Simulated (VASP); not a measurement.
# Li3Al (I4/mmm) in VASP: settings compared

One crystal, Li3Al, is run at these levels: BLYP, LDA, PBEsol; tasks: single point.

Program: VASP 6.6.1. These are calculated values, not measurements. Logs are shortened: lines on timing, memory, paths and dates and some standing lists are left out, and cuts for length are marked.

## Step 1: The structure

The structure is tetragonal, space group I4/mmm (No. 139). Conventional cell: a = 3.903 Å, b = 3.903 Å, c = 8.735 Å, α = 90.00°, β = 90.00°, γ = 90.00°. Li (site symmetry -4m2) has 8 Li at 2.76 to 2.93 Å and 4 Al at 2.93 Å as nearest neighbours. Around Li (site symmetry 4/mmm) lie 4 Al at 2.76 Å and 8 Li at 2.93 Å. Al (site symmetry 4/mmm) is surrounded by 12 Li at 2.76 to 2.93 Å.

The cell comes from a database or a generator and needn't be the stable form of this composition.

## Step 2: Single point, BLYP

File INCAR:

```
PREC = Accurate ; ENCUT = 520
EDIFF = 1E-6 ; ISMEAR = -1
SIGMA = 0.15 ; LREAL = F
LASPH = T ; NELM = 100
ALGO = Normal ; ISIF = 2
LWAVE = F ; LCHARG = F
GGA = B5 ; ALDAX = 1.0
AGGAX = 1.0 ; AGGAC = 1.0
ALDAC = 0.0 ; NBANDS = 14
```

File KPOINTS:

```
Automatic mesh
0
Gamma
  8 8 8
```

File POSCAR:

```
Li3Al
1.0
   -1.9515123500      1.9515123500      4.3676534900
    1.9515123500     -1.9515123500      4.3676534900
    1.9515123500      1.9515123500     -4.3676534900
Li Al
3 1
Direct
    0.7500000006      0.2500000006      0.5000000000
    0.2500000006      0.7500000006      0.5000000000
    0.5000000000      0.5000000000      0.0000000000
    0.0000000000      0.0000000000      0.0000000000
```

Potentials or basis: VASP PAW PBE potentials, release 64 (Li_sv, Al).

Command:

```sh
> cat potpaw_PBE.64/Li_sv/POTCAR potpaw_PBE.64/Al/POTCAR > POTCAR
> mpirun -np 1 vasp_std > vasp.out
```

OUTCAR:

```text
PREC = Accurate
   ENCUT = 520
   EDIFF = 1E-6
   ISMEAR = -1
   LREAL = F
   LASPH = T
   NELM = 100
   ISIF = 2
   GGA = B5

 ion  position               nearest neighbor table
   1  0.750  0.250  0.500-   4 2.93   4 2.93   4 2.93   4 2.93
   2  0.250  0.750  0.500-   4 2.93   4 2.93   4 2.93   4 2.93
   3  0.500  0.500  0.000-   4 2.76   4 2.76   4 2.76   4 2.76
   4  0.000  0.000  0.000-   3 2.76   3 2.76   3 2.76   3 2.76   1 2.93   2 2.93   2 2.93   1 2.93
                             1 2.93   2 2.93   2 2.93   1 2.93

  LATTYP: Found a body centered tetragonal cell.
 ALAT       =     3.9030247000
 C/A-ratio  =     2.2380865230

  Lattice vectors:

 A1 = (  -1.9515123500,   1.9515123500,   4.3676534900)
 A2 = (   1.9515123500,  -1.9515123500,   4.3676534900)
 A3 = (   1.9515123500,   1.9515123500,  -4.3676534900)

Analysis of symmetry for initial positions (statically):
=====================================================================
 Subroutine PRICEL returns:
 Original cell was already a primitive cell.

 Routine SETGRP: Setting up the symmetry group for a
 body centered tetragonal supercell.

 Subroutine GETGRP returns: Found 16 space group operations
 (whereof 16 operations were pure point group operations)
 out of a pool of 16 trial point group operations.

The static configuration has the point symmetry D_4h.

Analysis of symmetry for dynamics (positions and initial velocities):
=====================================================================
 Subroutine PRICEL returns:
 Original cell was already a primitive cell.

 Routine SETGRP: Setting up the symmetry group for a
 body centered tetragonal supercell.

 Subroutine GETGRP returns: Found 16 space group operations
 (whereof 16 operations were pure point group operations)
 out of a pool of 16 trial point group operations.

The dynamic configuration has the point symmetry D_4h.

 Subroutine INISYM returns: Found 16 space group operations
 (whereof 16 operations are pure point group operations),
 and found     1 'primitive' translations

----------------------------------------------------------------------------------------

                                     Primitive cell

  volume of cell :      66.5351

  direct lattice vectors                    reciprocal lattice vectors
    -1.951512350  1.951512350  4.367653490     0.000000000  0.256211548  0.114477946
     1.951512350 -1.951512350  4.367653490     0.256211548  0.000000000  0.114477946
     1.951512350  1.951512350 -4.367653490     0.256211548  0.256211548  0.000000000

  length of vectors
     5.166546033  5.166546033  5.166546033     0.280623515  0.280623515  0.362337846

  position of ions in fractional coordinates (direct lattice)
     0.750000001  0.250000001  0.500000000
     0.250000001  0.750000001  0.500000000
     0.500000000  0.500000000  0.000000000
     0.000000000  0.000000000  0.000000000

  ion indices of the primitive-cell ions
   primitive index   ion index
                 1           1
                 2           2
                 3           3
                 4           4

----------------------------------------------------------------------------------------

 KPOINTS: Automatic mesh

Automatic generation of k-mesh.
 Grid dimensions read from file:
 generate k-points for:    8    8    8

 Generating k-lattice:

  Cartesian coordinates                     Fractional coordinates (reciprocal lattice)
     0.000000000  0.032026443  0.014309743     0.125000000  0.000000000  0.000000000
     0.032026443  0.000000000  0.014309743     0.000000000  0.125000000  0.000000000
     0.032026443  0.032026443  0.000000000     0.000000000  0.000000000  0.125000000

  Length of vectors
     0.035077939  0.035077939  0.045292231

  Shift w.r.t. Gamma in fractional coordinates (k-lattice)
     0.000000000  0.000000000  0.000000000

 Subroutine IBZKPT returns following result:
 ===========================================

 Found     59 irreducible k-points:

 Following reciprocal coordinates:
            Coordinates               Weight
  0.000000  0.000000  0.000000      1.000000
  0.125000  0.000000 -0.000000      8.000000
  0.250000  0.000000 -0.000000      8.000000
  0.375000  0.000000 -0.000000      8.000000
  0.500000  0.000000 -0.000000      4.000000
  0.125000  0.125000 -0.000000      8.000000
[... 16 lines left out ...]
  0.250000  0.125000  0.125000     16.000000
  0.375000  0.125000  0.125000      8.000000
 [... further k-points ...]
   k-points           NKPTS =     59   k-points in BZ     NKDIM =     59   number of bands    NBANDS=     14
   number of dos      NEDOS =    301   number of ions     NIONS =      4
   total plane-waves  NPLWV =  64000
   dimension x,y,z NGX =    40 NGY =   40 NGZ =   40
   dimension x,y,z NGXF=    80 NGYF=   80 NGZF=   80
   ions per type =               3   1
   NGX,Y,Z   is equivalent  to a cutoff of  12.87, 12.87, 12.87 a.u.
   NGXF,Y,Z  is equivalent  to a cutoff of  25.74, 25.74, 25.74 a.u.
 SYSTEM =  unknown system
   PREC   = accura    normal or accurate (medium, high low for compatibility)
   ISTART =      0    job   : 0-new  1-cont  2-samecut
   ICHARG =      2    charge: 1-file 2-atom 10-const
   ISPIN  =      1    spin polarized calculation?
   LNONCOLLINEAR =      F non collinear calculations
   LSORBIT =      F    spin-orbit coupling
   LASPH  =      T    aspherical Exc in radial PAW
   ENCUT  =  520.0 eV  38.22 Ry    6.18 a.u.   9.61  9.61  9.61*2*pi/ulx,y,z
   NELM   =    100;   NELMIN=  2; NELMDL= -5     # of ELM steps
   EDIFF  = 0.1E-05   stopping-criterion for ELM
   LREAL  =      F    real-space projection
   EDIFFG = 0.1E-04   stopping-criterion for IOM
   NSW    =      0    number of steps for IOM
   IBRION =     -1    ionic relax: 0-MD 1-quasi-New 2-CG
   NFREE  =      0    steps in history (QN), initial steepest desc. (CG)
   ISIF   =      2    stress and relaxation
   ISYM   =      2    0-nonsym 1-usesym 2-fastsym
   POTIM  = 0.5000    time-step for ionic-motion
   TEBEG  =    0.0;   TEEND  =   0.0 temperature during run
   PSTRESS=    0.0 pullay stress
   NELECT =      12.0000    total number of electrons
   NUPDOWN=      -1.0000    fix difference up-down
   EMIN   =  10.00;   EMAX   =-10.00  energy-range for DOS
   EFERMI =   0.00;   METHOD = LEGACY
   ISMEAR =    -1;   SIGMA  =   0.15  broadening in eV -4-tet -1-fermi 0-gaus
   EFERMI_NEDOS =   21; number of points for ismear=-14 and -15
   IALGO  =     38    algorithm
   IMIX   =      4    mixing-type and parameters
     AMIX     =   0.40;   BMIX     =  1.00
     AMIX_MAG =   1.60;   BMIX_MAG =  1.00
  volume/ion in A,a.u.               =      16.63       112.25
  Fermi-wavevector in a.u.,A,eV,Ry     =   0.924950  1.747902 11.640230  0.855533
  Thomas-Fermi vector in A             =   2.050752
   LORBIT       =      0    0 simple, 1 ext, 2 COOP (PROOUT), +10 PAW based schemes
   GGA     = B5    functional components
   LHFCALC =     F    Hartree Fock is set to
   AEXX    =    0.0000 exact exchange contribution
   IVDW    =     0    specifies the selected vdW correction
   LEPSILON=     F    determine dielectric tensor
   LRPA    =     F    only Hartree local field effects (RPA)
 non-spin polarized calculation
  energy-cutoff  :      520.00
  volume of cell :       66.54
 maximum number of plane-waves:      1808
 NGX is ok and might be reduce to    40
   NGX = 19   NGY = 19   NGZ = 19

 number of electron      11.9999995 magnetization

 Free energy of the ion-electron system (eV)
  ---------------------------------------------------
  ext. energy  EPLUGINS =         0.00000000
  ---------------------------------------------------
  free energy    TOTEN  =        -8.16647859 eV

  energy without entropy =       -8.07238100  energy(sigma->0) =       -8.11942980

 E-fermi :   3.0061     XC(G=0):  -7.7750

 val. band max:        2.9660367608   @ k =   0.3750   0.2500  -0.0000
 cond. band min:       3.0106362844   @ k =  -0.1250   0.1250   0.1250
 fundamental gap:      0.0445995236
 Fermi energy:         3.0060771622

 k-point     1 :       0.0000    0.0000    0.0000
  band No.  band energies     occupation
      1     -43.8052      2.00000
      2     -43.7138      2.00000
      3     -43.6800      2.00000
      4      -3.2125      2.00000
      5       2.6139      1.86362
      6       5.3922      0.00000
      7       5.3922      0.00000
      8       5.7147      0.00000
      9       6.8746      0.00000
     10       6.8746      0.00000
     11       7.1656      0.00000
     12       7.9288      0.00000
     13       9.9486      0.00000
     14      13.2173      0.00000

 k-point     2 :       0.1250    0.0000   -0.0000
  band No.  band energies     occupation
      1     -43.8049      2.00000
      2     -43.7126      2.00000
      3     -43.6813      2.00000
      4      -3.0850      2.00000
      5       2.5640      1.90028
      6       4.2110      0.00065
      7       5.4225      0.00000
      8       5.7542      0.00000
      9       6.1105      0.00000
     10       7.1839      0.00000
     11       8.0870      0.00000
     12       9.1172      0.00000
     13      10.4240      0.00000
     14      11.4596      0.00000

 k-point     3 :       0.2500    0.0000   -0.0000
  band No.  band energies     occupation
      1     -43.8042      2.00000
      2     -43.7093      2.00000
      3     -43.6851      2.00000
      4      -2.7168      2.00000
      5       2.2535      1.98684
      6       2.8604      1.45059
      7       4.6624      0.00003
      8       5.6028      0.00000
      9       6.8903      0.00000
     10       7.9959      0.00000
     11       8.6905      0.00000
     12       9.7231      0.00000
     13      10.6026      0.00000
     14      11.9615      0.00000
[... 324 lines left out ...]
 k-point    23 :       0.2500    0.1250    0.1250
  band No.  band energies     occupation
      1     -43.8031      2.00000
      2     -43.7021      2.00000
      3     -43.6927      2.00000
      4      -1.7034      2.00000
      5       1.4549      1.99994
      6       2.6791      1.79683
      7       3.3154      0.22561
      8       4.5445      0.00007
      9       6.1951      0.00000
     10       7.2372      0.00000
     11       9.3738      0.00000
     12      10.5999      0.00000
     13      12.2036      0.00000
     14      13.0660      0.00000

 k-point    24 :       0.3750    0.1250    0.1250
  band No.  band energies     occupation
      1     -43.8029      2.00000
      2     -43.6975      2.00000
      3     -43.6973      2.00000
      4      -1.3301      2.00000
      5       0.8273      2.00000
      6       2.7391      1.71133
      7       3.2458      0.33653
      8       4.3948      0.00019
      9       6.1083      0.00000
     10       8.3144      0.00000
     11       8.5678      0.00000
     12      11.0216      0.00000
     13      11.2045      0.00000
     14      12.8312      0.00000

 [... further k-points ...]
[... 5 lines left out ...]
  --------------------------------------------------------------------------------------
  -------------------------------------------------------------------------------------
  Total        0.5805610      0.5805610      0.1025492      0.0000000      0.0000000      0.0000000
  in kB       13.9800159     13.9800159      2.4694047      0.0000000      0.0000000      0.0000000
  external PRESSURE =      10.1431455 kB  Pullay stress =       0.0000000 kB

 VOLUME and BASIS-vectors are now :
 -----------------------------------------------------------------------------
  energy-cutoff  :      520.00
  volume of cell :       66.54
      direct lattice vectors                 reciprocal lattice vectors
    -1.951512350  1.951512350  4.367653490     0.000000000  0.256211548  0.114477946
     1.951512350 -1.951512350  4.367653490     0.256211548  0.000000000  0.114477946
     1.951512350  1.951512350 -4.367653490     0.256211548  0.256211548  0.000000000

 POSITION                                       TOTAL-FORCE (eV/Angst)
 -----------------------------------------------------------------------------------
      0.00000      1.95151      2.18383         0.000000      0.000000      0.000000
      1.95151      0.00000      2.18383        -0.000000     -0.000000     -0.000000
      0.00000      0.00000      4.36765         0.000000      0.000000      0.000000
      0.00000      0.00000      0.00000         0.000000      0.000000      0.000000
 -----------------------------------------------------------------------------------
    total drift:                                0.000000     -0.000000     -0.000005

  FREE ENERGIE OF THE ION-ELECTRON SYSTEM (eV)
  ---------------------------------------------------
  free  energy   TOTEN  =        -8.1664785903 eV

  energy  without entropy=       -8.0723810018  energy(sigma->0) =       -8.11942980
```

Wall time 74 s (1 thread of AMD EPYC 7R13 (Zen 3), shared host); peak memory 0.21 GiB.

What came out:

* Free energy: -8.1665 eV
* Band gap on the k mesh: none (metal or under the smearing width)

Caveat: the cutoff is under 1.25 times the usual one of these potentials, so pressure, stress and relaxed cells hold a basis-set (Pulay) error; the PAW data sets were made with another functional, which shifts forces and pressure a little.

## Step 3: Single point, LDA

File INCAR:

```
SYSTEM = Li3Al
ALGO = Normal ; EDIFF = 1E-6
ENCUT = 520 ; ISIF = 2
ISMEAR = -1 ; LASPH = .TRUE.
LCHARG = .FALSE. ; LREAL = .FALSE.
LWAVE = .FALSE. ; NBANDS = 14
NELM = 80 ; PREC = Accurate
SIGMA = 0.15
```

File KPOINTS:

```
k-points
0
G
  8 8 8
  0 0 0
```

POSCAR is that of step 2.

Potentials or basis: VASP PAW LDA potentials, release 64 (Li_sv, Al).

Command:

```sh
> cat potpaw_LDA.64/Li_sv/POTCAR potpaw_LDA.64/Al/POTCAR > POTCAR
> mpirun -np 1 vasp_std > vasp.out
```

OUTCAR:

```text
SYSTEM = Li3Al
   EDIFF = 1E-6
   ENCUT = 520
   ISIF = 2
   ISMEAR = -1
   LASPH = .TRUE.
   LREAL = .FALSE.
   NELM = 80
   PREC = Accurate

 ion  position               nearest neighbor table
   1  0.750  0.250  0.500-   4 2.93   4 2.93   4 2.93   4 2.93
   2  0.250  0.750  0.500-   4 2.93   4 2.93   4 2.93   4 2.93
   3  0.500  0.500  0.000-   4 2.76   4 2.76   4 2.76   4 2.76
   4  0.000  0.000  0.000-   3 2.76   3 2.76   3 2.76   3 2.76   1 2.93   2 2.93   2 2.93   1 2.93
                             1 2.93   2 2.93   2 2.93   1 2.93

  LATTYP: Found a body centered tetragonal cell.
[... 609 lines left out ...]
  --------------------------------------------------------------------------------------
  -------------------------------------------------------------------------------------
  Total       -0.4901367     -0.4901367     -0.8491133      0.0000000      0.0000000      0.0000000
  in kB      -11.8025826    -11.8025826    -20.4468050      0.0000000      0.0000000      0.0000000
  external PRESSURE =     -14.6839901 kB  Pullay stress =       0.0000000 kB

 VOLUME and BASIS-vectors are now :
 -----------------------------------------------------------------------------
  energy-cutoff  :      520.00
  volume of cell :       66.54
      direct lattice vectors                 reciprocal lattice vectors
    -1.951512350  1.951512350  4.367653490     0.000000000  0.256211548  0.114477946
     1.951512350 -1.951512350  4.367653490     0.256211548  0.000000000  0.114477946
     1.951512350  1.951512350 -4.367653490     0.256211548  0.256211548  0.000000000

 POSITION                                       TOTAL-FORCE (eV/Angst)
 -----------------------------------------------------------------------------------
      0.00000      1.95151      2.18383         0.000000      0.000000      0.000000
      1.95151      0.00000      2.18383         0.000000      0.000000     -0.000000
      0.00000      0.00000      4.36765        -0.000000     -0.000000     -0.000000
      0.00000      0.00000      0.00000        -0.000000     -0.000000     -0.000000
 -----------------------------------------------------------------------------------
    total drift:                               -0.000000     -0.000000     -0.000005

  FREE ENERGIE OF THE ION-ELECTRON SYSTEM (eV)
  ---------------------------------------------------
  free  energy   TOTEN  =       -10.7725030729 eV

  energy  without entropy=      -10.6768067608  energy(sigma->0) =      -10.72465492
```

It took 57 s on 1 thread of AMD EPYC 7R13 (Zen 3), shared host; peak memory 0.18 GiB.

What came out:

| Item | Value |
| --- | --- |
| Free energy | -10.7725 eV |
| Band gap on the k mesh | none (metal or under the smearing width) |

Caveat: the cutoff is under 1.25 times the usual one of these potentials, so pressure, stress and relaxed cells hold a basis-set (Pulay) error.

## Step 4: Single point, PBEsol

File INCAR:

```
  PREC = Accurate
  ENCUT = 520
  EDIFF = 1E-7
  ISMEAR = -1
  SIGMA = 0.15
  LREAL = F
  LASPH = T
  NELM = 60
  ALGO = Normal
  ISIF = 2
  LWAVE = F
  LCHARG = F
  GGA = PS
  NBANDS = 14
```

File KPOINTS:

```
Automatic mesh
0
Gamma
  8 8 8
```

POSCAR is that of step 3.

Potentials or basis: VASP PAW PBE potentials, release 64 (Li_sv, Al).

Command:

```sh
> cat potpaw_PBE.64/Li_sv/POTCAR potpaw_PBE.64/Al/POTCAR > POTCAR
> mpirun -np 1 vasp_std > vasp.out
```

Wall time 81 s (1 thread of AMD EPYC 7R13 (Zen 3), shared host); peak memory 0.21 GiB.

The run converged. Its results:

```yaml
Free_energy: -10.3192 eV
Band_gap_on_the_k_mesh: none (metal or under the smearing width)
```

Levels at points of the mesh, in eV from the Fermi level:
| k point | band 2 | band 3 | band 4 | band 5 | band 6 | band 7 | band 8 | band 9 | band 10 | band 11 |
| --- | --- | --- | --- | --- | --- | --- | --- | --- | --- | --- |
| (0.00, 0.00, 0.00) | -45.23 | -45.20 | -6.20 | -0.38 | 2.44 | 2.44 | 2.67 | 3.84 | 3.84 | 4.06 |
| (0.50, 0.00, 0.00) | -45.22 | -45.22 | -4.78 | -2.57 | -0.21 | 0.45 | 3.48 | 4.45 | 5.59 | 6.41 |
| (0.50, 0.50, 0.00) | -45.22 | -45.22 | -3.25 | -1.67 | -1.48 | -0.63 | 1.10 | 3.08 | 4.45 | 4.59 |
| (0.50, 0.50, 0.50) | -45.24 | -45.20 | -5.57 | -3.00 | 1.18 | 1.18 | 4.33 | 4.51 | 8.10 | 8.10 |

Caveat: the cutoff is under 1.25 times the usual one of these potentials, so pressure, stress and relaxed cells hold a basis-set (Pulay) error; the PAW data sets were made with another functional, which shifts forces and pressure a little.

## Step 5: Summary

```tsv
level	potentials or basis	gap on the mesh (eV)
BLYP	VASP PAW PBE potentials, release 64 (Li_sv, Al)	none
LDA	VASP PAW LDA potentials, release 64 (Li_sv, Al)	none
PBEsol	VASP PAW PBE potentials, release 64 (Li_sv, Al)	none
```

Alike in all rows: task single point; no spin polarisation; cell as given; k mesh 8 × 8 × 8; cutoff (eV) 520; smearing fermi-dirac 0.15 eV.

Caveats: the cutoff is under 1.25 times the usual one of these potentials, so pressure, stress and relaxed cells hold a basis-set (Pulay) error; the PAW data sets were made with another functional, which shifts forces and pressure a little (some runs).

Absolute energies hang on the potentials; compare differences alone.
